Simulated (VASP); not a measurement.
# Si (I4_1/amd) in VASP: single point with PBE

Aim: the single point of Si with PBE.

Program: VASP 6.6.1. These are calculated values, not measurements. Logs are shortened: lines on timing, memory, paths and dates and some standing lists are left out, and cuts for length are marked.

## 1. Starting point

Symmetry: I4_1/amd, No. 141, tetragonal system. Conventional cell: a = 4.743 Å, b = 4.743 Å, c = 2.659 Å, α = 90.00°, β = 90.00°, γ = 90.00°. Si (site symmetry -4m2) has 6 Si at 2.46 to 2.66 Å as nearest neighbours.

This isn't the form of Si at room conditions, which is diamond.

## 2. Single point, PBE

Contents of INCAR:

```
PREC = Accurate
ENCUT = 520
EDIFF = 1E-6
ISMEAR = 1
SIGMA = 0.1
LREAL = False
LASPH = True
NELM = 100
ALGO = Normal
ISIF = 2
LWAVE = False
LCHARG = False
GGA = PE
NBANDS = 11
```

Contents of KPOINTS:

```
Automatic mesh
0
Gamma
  14 14 14
```

Contents of POSCAR:

```
Si
1.0
    3.6074590076     -0.0000000030     -0.0000000081
   -2.6278518341      2.4714682335     -0.0000000081
   -0.4898035792     -1.2357340962      3.3536270199
Si
2
Direct
    0.2500000000      0.7500000000      0.5000000000
    0.5000000000      0.5000000000      0.0000000000
```

Potentials or basis: VASP PAW PBE potentials, release 64 (Si).

Command:

```bash
$ cat potpaw_PBE.64/Si/POTCAR > POTCAR
$ mpirun -np 1 vasp_std > vasp.out
```

OUTCAR:

```text
PREC = Accurate
   ENCUT = 520
   EDIFF = 1E-6
   ISMEAR = 1
   LREAL = False
   LASPH = True
   NELM = 100
   ISIF = 2
   GGA = PE

 ion  position               nearest neighbor table
   1  0.250  0.750  0.500-   2 2.46   2 2.46   2 2.46   2 2.46   2 3.10   2 3.10   2 3.10   2 3.10

   2  0.500  0.500  0.000-   1 2.46   1 2.46   1 2.46   1 2.46   1 3.10   1 3.10   1 3.10   1 3.10

  LATTYP: Found a body centered tetragonal cell.
 ALAT       =     4.7427448032
 C/A-ratio  =     0.5605468563

  Lattice vectors:

 A1 = (   3.6074590076,  -0.0000000030,  -0.0000000081)
 A2 = (  -2.6278518341,   2.4714682335,  -0.0000000081)
 A3 = (  -0.4898035792,  -1.2357340962,   3.3536270199)

Analysis of symmetry for initial positions (statically):
=====================================================================
 Subroutine PRICEL returns:
 Original cell was already a primitive cell.

 Routine SETGRP: Setting up the symmetry group for a
 body centered tetragonal supercell.

 Subroutine GETGRP returns: Found 16 space group operations
 (whereof  8 operations were pure point group operations)
 out of a pool of 16 trial point group operations.

The static configuration has the point symmetry D_2d.
 The point group associated with its full space group is D_4h.

Analysis of symmetry for dynamics (positions and initial velocities):
=====================================================================
 Subroutine PRICEL returns:
 Original cell was already a primitive cell.

 Routine SETGRP: Setting up the symmetry group for a
 body centered tetragonal supercell.

 Subroutine GETGRP returns: Found 16 space group operations
 (whereof  8 operations were pure point group operations)
 out of a pool of 16 trial point group operations.

The dynamic configuration has the point symmetry D_2d.
 The point group associated with its full space group is D_4h.

 Subroutine INISYM returns: Found 16 space group operations
 (whereof  8 operations are pure point group operations),
 and found     1 'primitive' translations

----------------------------------------------------------------------------------------

                                     Primitive cell

  volume of cell :      29.9000

  direct lattice vectors                    reciprocal lattice vectors
     3.607459008 -0.000000003 -0.000000008     0.277203428  0.294743637  0.149092308
    -2.627851834  2.471468234 -0.000000008     0.000000001  0.404617785  0.149092308
    -0.489803579 -1.235734096  3.353627020     0.000000001  0.000000002  0.298184621

  length of vectors
     3.607459008  3.607459008  3.607459008     0.431212324  0.431212324  0.298184621

  position of ions in fractional coordinates (direct lattice)
     0.250000000  0.750000000  0.500000000
     0.500000000  0.500000000  0.000000000

  ion indices of the primitive-cell ions
   primitive index   ion index
                 1           1
                 2           2

----------------------------------------------------------------------------------------

 KPOINTS: Automatic mesh

Automatic generation of k-mesh.
 Grid dimensions read from file:
 generate k-points for:   14   14   14

 Generating k-lattice:

  Cartesian coordinates                     Fractional coordinates (reciprocal lattice)
     0.019800245  0.021053117  0.010649451     0.071428571  0.000000000  0.000000000
     0.000000000  0.028901270  0.010649451     0.000000000  0.071428571  0.000000000
     0.000000000  0.000000000  0.021298902    -0.000000000  0.000000000  0.071428571

  Length of vectors
     0.030800880  0.030800880  0.021298902

  Shift w.r.t. Gamma in fractional coordinates (k-lattice)
     0.000000000  0.000000000  0.000000000

 Subroutine IBZKPT returns following result:
 ===========================================

 Found    244 irreducible k-points:

 Following reciprocal coordinates:
            Coordinates               Weight
  0.000000  0.000000  0.000000      1.000000
  0.071429  0.000000 -0.000000      8.000000
  0.142857  0.000000  0.000000      8.000000
  0.214286  0.000000  0.000000      8.000000
  0.285714  0.000000  0.000000      8.000000
  0.357143  0.000000  0.000000      8.000000
[... 16 lines left out ...]
  0.214286  0.142857  0.000000     16.000000
  0.285714  0.142857  0.000000     16.000000
 [... further k-points ...]
   k-points           NKPTS =    244   k-points in BZ     NKDIM =    244   number of bands    NBANDS=     11
   number of dos      NEDOS =    301   number of ions     NIONS =      2
   total plane-waves  NPLWV =  21952
   dimension x,y,z NGX =    28 NGY =   28 NGZ =   28
   dimension x,y,z NGXF=    56 NGYF=   56 NGZF=   56
   ions per type =               2
   NGX,Y,Z   is equivalent  to a cutoff of  12.90, 12.90, 12.90 a.u.
   NGXF,Y,Z  is equivalent  to a cutoff of  25.81, 25.81, 25.81 a.u.
 SYSTEM =  unknown system
   PREC   = accura    normal or accurate (medium, high low for compatibility)
   ISTART =      0    job   : 0-new  1-cont  2-samecut
   ICHARG =      2    charge: 1-file 2-atom 10-const
   ISPIN  =      1    spin polarized calculation?
   LNONCOLLINEAR =      F non collinear calculations
   LSORBIT =      F    spin-orbit coupling
   LASPH  =      T    aspherical Exc in radial PAW
   ENCUT  =  520.0 eV  38.22 Ry    6.18 a.u.   6.71  6.71  6.71*2*pi/ulx,y,z
   NELM   =    100;   NELMIN=  2; NELMDL= -5     # of ELM steps
   EDIFF  = 0.1E-05   stopping-criterion for ELM
   LREAL  =      F    real-space projection
   EDIFFG = 0.1E-04   stopping-criterion for IOM
   NSW    =      0    number of steps for IOM
   IBRION =     -1    ionic relax: 0-MD 1-quasi-New 2-CG
   NFREE  =      0    steps in history (QN), initial steepest desc. (CG)
   ISIF   =      2    stress and relaxation
   ISYM   =      2    0-nonsym 1-usesym 2-fastsym
   POTIM  = 0.5000    time-step for ionic-motion
   TEBEG  =    0.0;   TEEND  =   0.0 temperature during run
   PSTRESS=    0.0 pullay stress
   NELECT =       8.0000    total number of electrons
   NUPDOWN=      -1.0000    fix difference up-down
   EMIN   =  10.00;   EMAX   =-10.00  energy-range for DOS
   EFERMI =   0.00;   METHOD = LEGACY
   ISMEAR =     1;   SIGMA  =   0.10  broadening in eV -4-tet -1-fermi 0-gaus
   EFERMI_NEDOS =   21; number of points for ismear=-14 and -15
   IALGO  =     38    algorithm
   IMIX   =      4    mixing-type and parameters
     AMIX     =   0.40;   BMIX     =  1.00
     AMIX_MAG =   1.60;   BMIX_MAG =  1.00
  volume/ion in A,a.u.               =      14.95       100.89
  Fermi-wavevector in a.u.,A,eV,Ry     =   1.054908  1.993486 15.140972  1.112830
  Thomas-Fermi vector in A             =   2.190086
   LORBIT       =      0    0 simple, 1 ext, 2 COOP (PROOUT), +10 PAW based schemes
   GGA     = PE    functional components
   LHFCALC =     F    Hartree Fock is set to
   AEXX    =    0.0000 exact exchange contribution
   IVDW    =     0    specifies the selected vdW correction
   LEPSILON=     F    determine dielectric tensor
   LRPA    =     F    only Hartree local field effects (RPA)
 non-spin polarized calculation
 Methfessel and Paxton  Order N= 1 SIGMA  =   0.10
  energy-cutoff  :      520.00
  volume of cell :       29.90
 maximum number of plane-waves:       818
   NGX = 13   NGY = 13   NGZ = 13

 number of electron       8.0000000 magnetization

 Free energy of the ion-electron system (eV)
  ---------------------------------------------------
  ext. energy  EPLUGINS =         0.00000000
  ---------------------------------------------------
  free energy    TOTEN  =       -10.25726470 eV

  energy without entropy =      -10.25724212  energy(sigma->0) =      -10.25725717

 E-fermi :   9.4198     XC(G=0): -10.9835

 val. band max:        9.3921350366   @ k =  -0.2857   0.2857   0.2143
 cond. band min:       9.4208316669   @ k =   0.0714   0.0714   0.0714
 fundamental gap:      0.0286966303
 Fermi energy:         9.4197599064

 k-point     1 :       0.0000    0.0000    0.0000
  band No.  band energies     occupation
      1      -4.5096      2.00000
      2       6.9507      2.00000
      3       6.9507      2.00000
      4       7.6555      2.00000
      5      10.9516     -0.00000
      6      16.9167      0.00000
      7      18.5324      0.00000
      8      18.5437      0.00000
      9      18.5437      0.00000
     10      19.6549      0.00000
     11      20.1252      0.00000

 k-point     2 :       0.0714    0.0000   -0.0000
  band No.  band energies     occupation
      1      -4.3729      2.00000
      2       6.5004      2.00000
      3       6.8810      2.00000
      4       8.3364      2.00000
      5      11.2698     -0.00000
      6      16.0777      0.00000
      7      16.8704      0.00000
      8      18.2041      0.00000
      9      18.2615      0.00000
     10      19.4527      0.00000
     11      20.9823      0.00000

 k-point     3 :       0.1429    0.0000    0.0000
  band No.  band energies     occupation
      1      -3.9638      2.00000
      2       6.0462      2.00000
      3       6.7550      2.00000
      4       9.4445      0.59536
      5      12.1243      0.00000
      6      14.1845      0.00000
      7      14.7755      0.00000
      8      17.0733      0.00000
      9      17.0930      0.00000
     10      18.3906      0.00000
     11      20.6440      0.00000
[... 267 lines left out ...]
 k-point    23 :       0.2143    0.1429    0.0000
  band No.  band energies     occupation
      1      -1.5170      2.00000
      2       6.1019      2.00000
      3       7.4911      2.00000
      4       8.1038      2.00000
      5       9.7082     -0.00035
      6      12.1384      0.00000
      7      12.6723      0.00000
      8      13.5619      0.00000
      9      16.3329      0.00000
     10      17.4639      0.00000
     11      20.3352      0.00000

 k-point    24 :       0.2857    0.1429    0.0000
  band No.  band energies     occupation
      1      -0.1879      2.00000
      2       5.1971      2.00000
      3       6.5370      2.00000
      4       7.0277      2.00000
      5       9.6253     -0.01331
      6      11.6630      0.00000
      7      12.6307      0.00000
      8      14.4104      0.00000
      9      17.2016      0.00000
     10      18.3784      0.00000
     11      21.2450      0.00000

 [... further k-points ...]

------------------------ aborting loop because EDIFF is reached ----------------------------------------

  FORCE on cell =-STRESS in cart. coord.  units (eV):
  Direction    XX          YY          ZZ          XY          YZ          ZX
  --------------------------------------------------------------------------------------
  -------------------------------------------------------------------------------------
  Total        0.6373596      0.4133151      0.6791191     -0.1053558      0.0000000      0.0000000
  in kB       34.1526124     22.1472914     36.3902763     -5.6454418      0.0000001      0.0000000
  external PRESSURE =      30.8967267 kB  Pullay stress =       0.0000000 kB

 VOLUME and BASIS-vectors are now :
 -----------------------------------------------------------------------------
  energy-cutoff  :      520.00
  volume of cell :       29.90
      direct lattice vectors                 reciprocal lattice vectors
     3.607459008 -0.000000003 -0.000000008     0.277203428  0.294743637  0.149092308
    -2.627851834  2.471468234 -0.000000008     0.000000001  0.404617785  0.149092308
    -0.489803579 -1.235734096  3.353627020     0.000000001  0.000000002  0.298184621

 POSITION                                       TOTAL-FORCE (eV/Angst)
 -----------------------------------------------------------------------------------
     -1.31393      1.23573      1.67681         0.000000     -0.000000     -0.000000
      0.48980      1.23573     -0.00000        -0.000000      0.000000      0.000000
 -----------------------------------------------------------------------------------
    total drift:                                0.000000      0.000000      0.000000

  FREE ENERGIE OF THE ION-ELECTRON SYSTEM (eV)
  ---------------------------------------------------
  free  energy   TOTEN  =       -10.2572646959 eV

  energy  without entropy=      -10.2572421188  energy(sigma->0) =      -10.25725717
```

Run time: 46 s. Hardware: 1 thread of Intel Xeon Platinum 8259CL at 2.50GHz (Skylake/Cascade Lake), shared host; peak memory 0.19 GiB.

What came out:

```
Free energy            : -10.2573 eV
Pressure               : 3.1 GPa
Band gap on the k mesh : none (metal or under the smearing width)
```
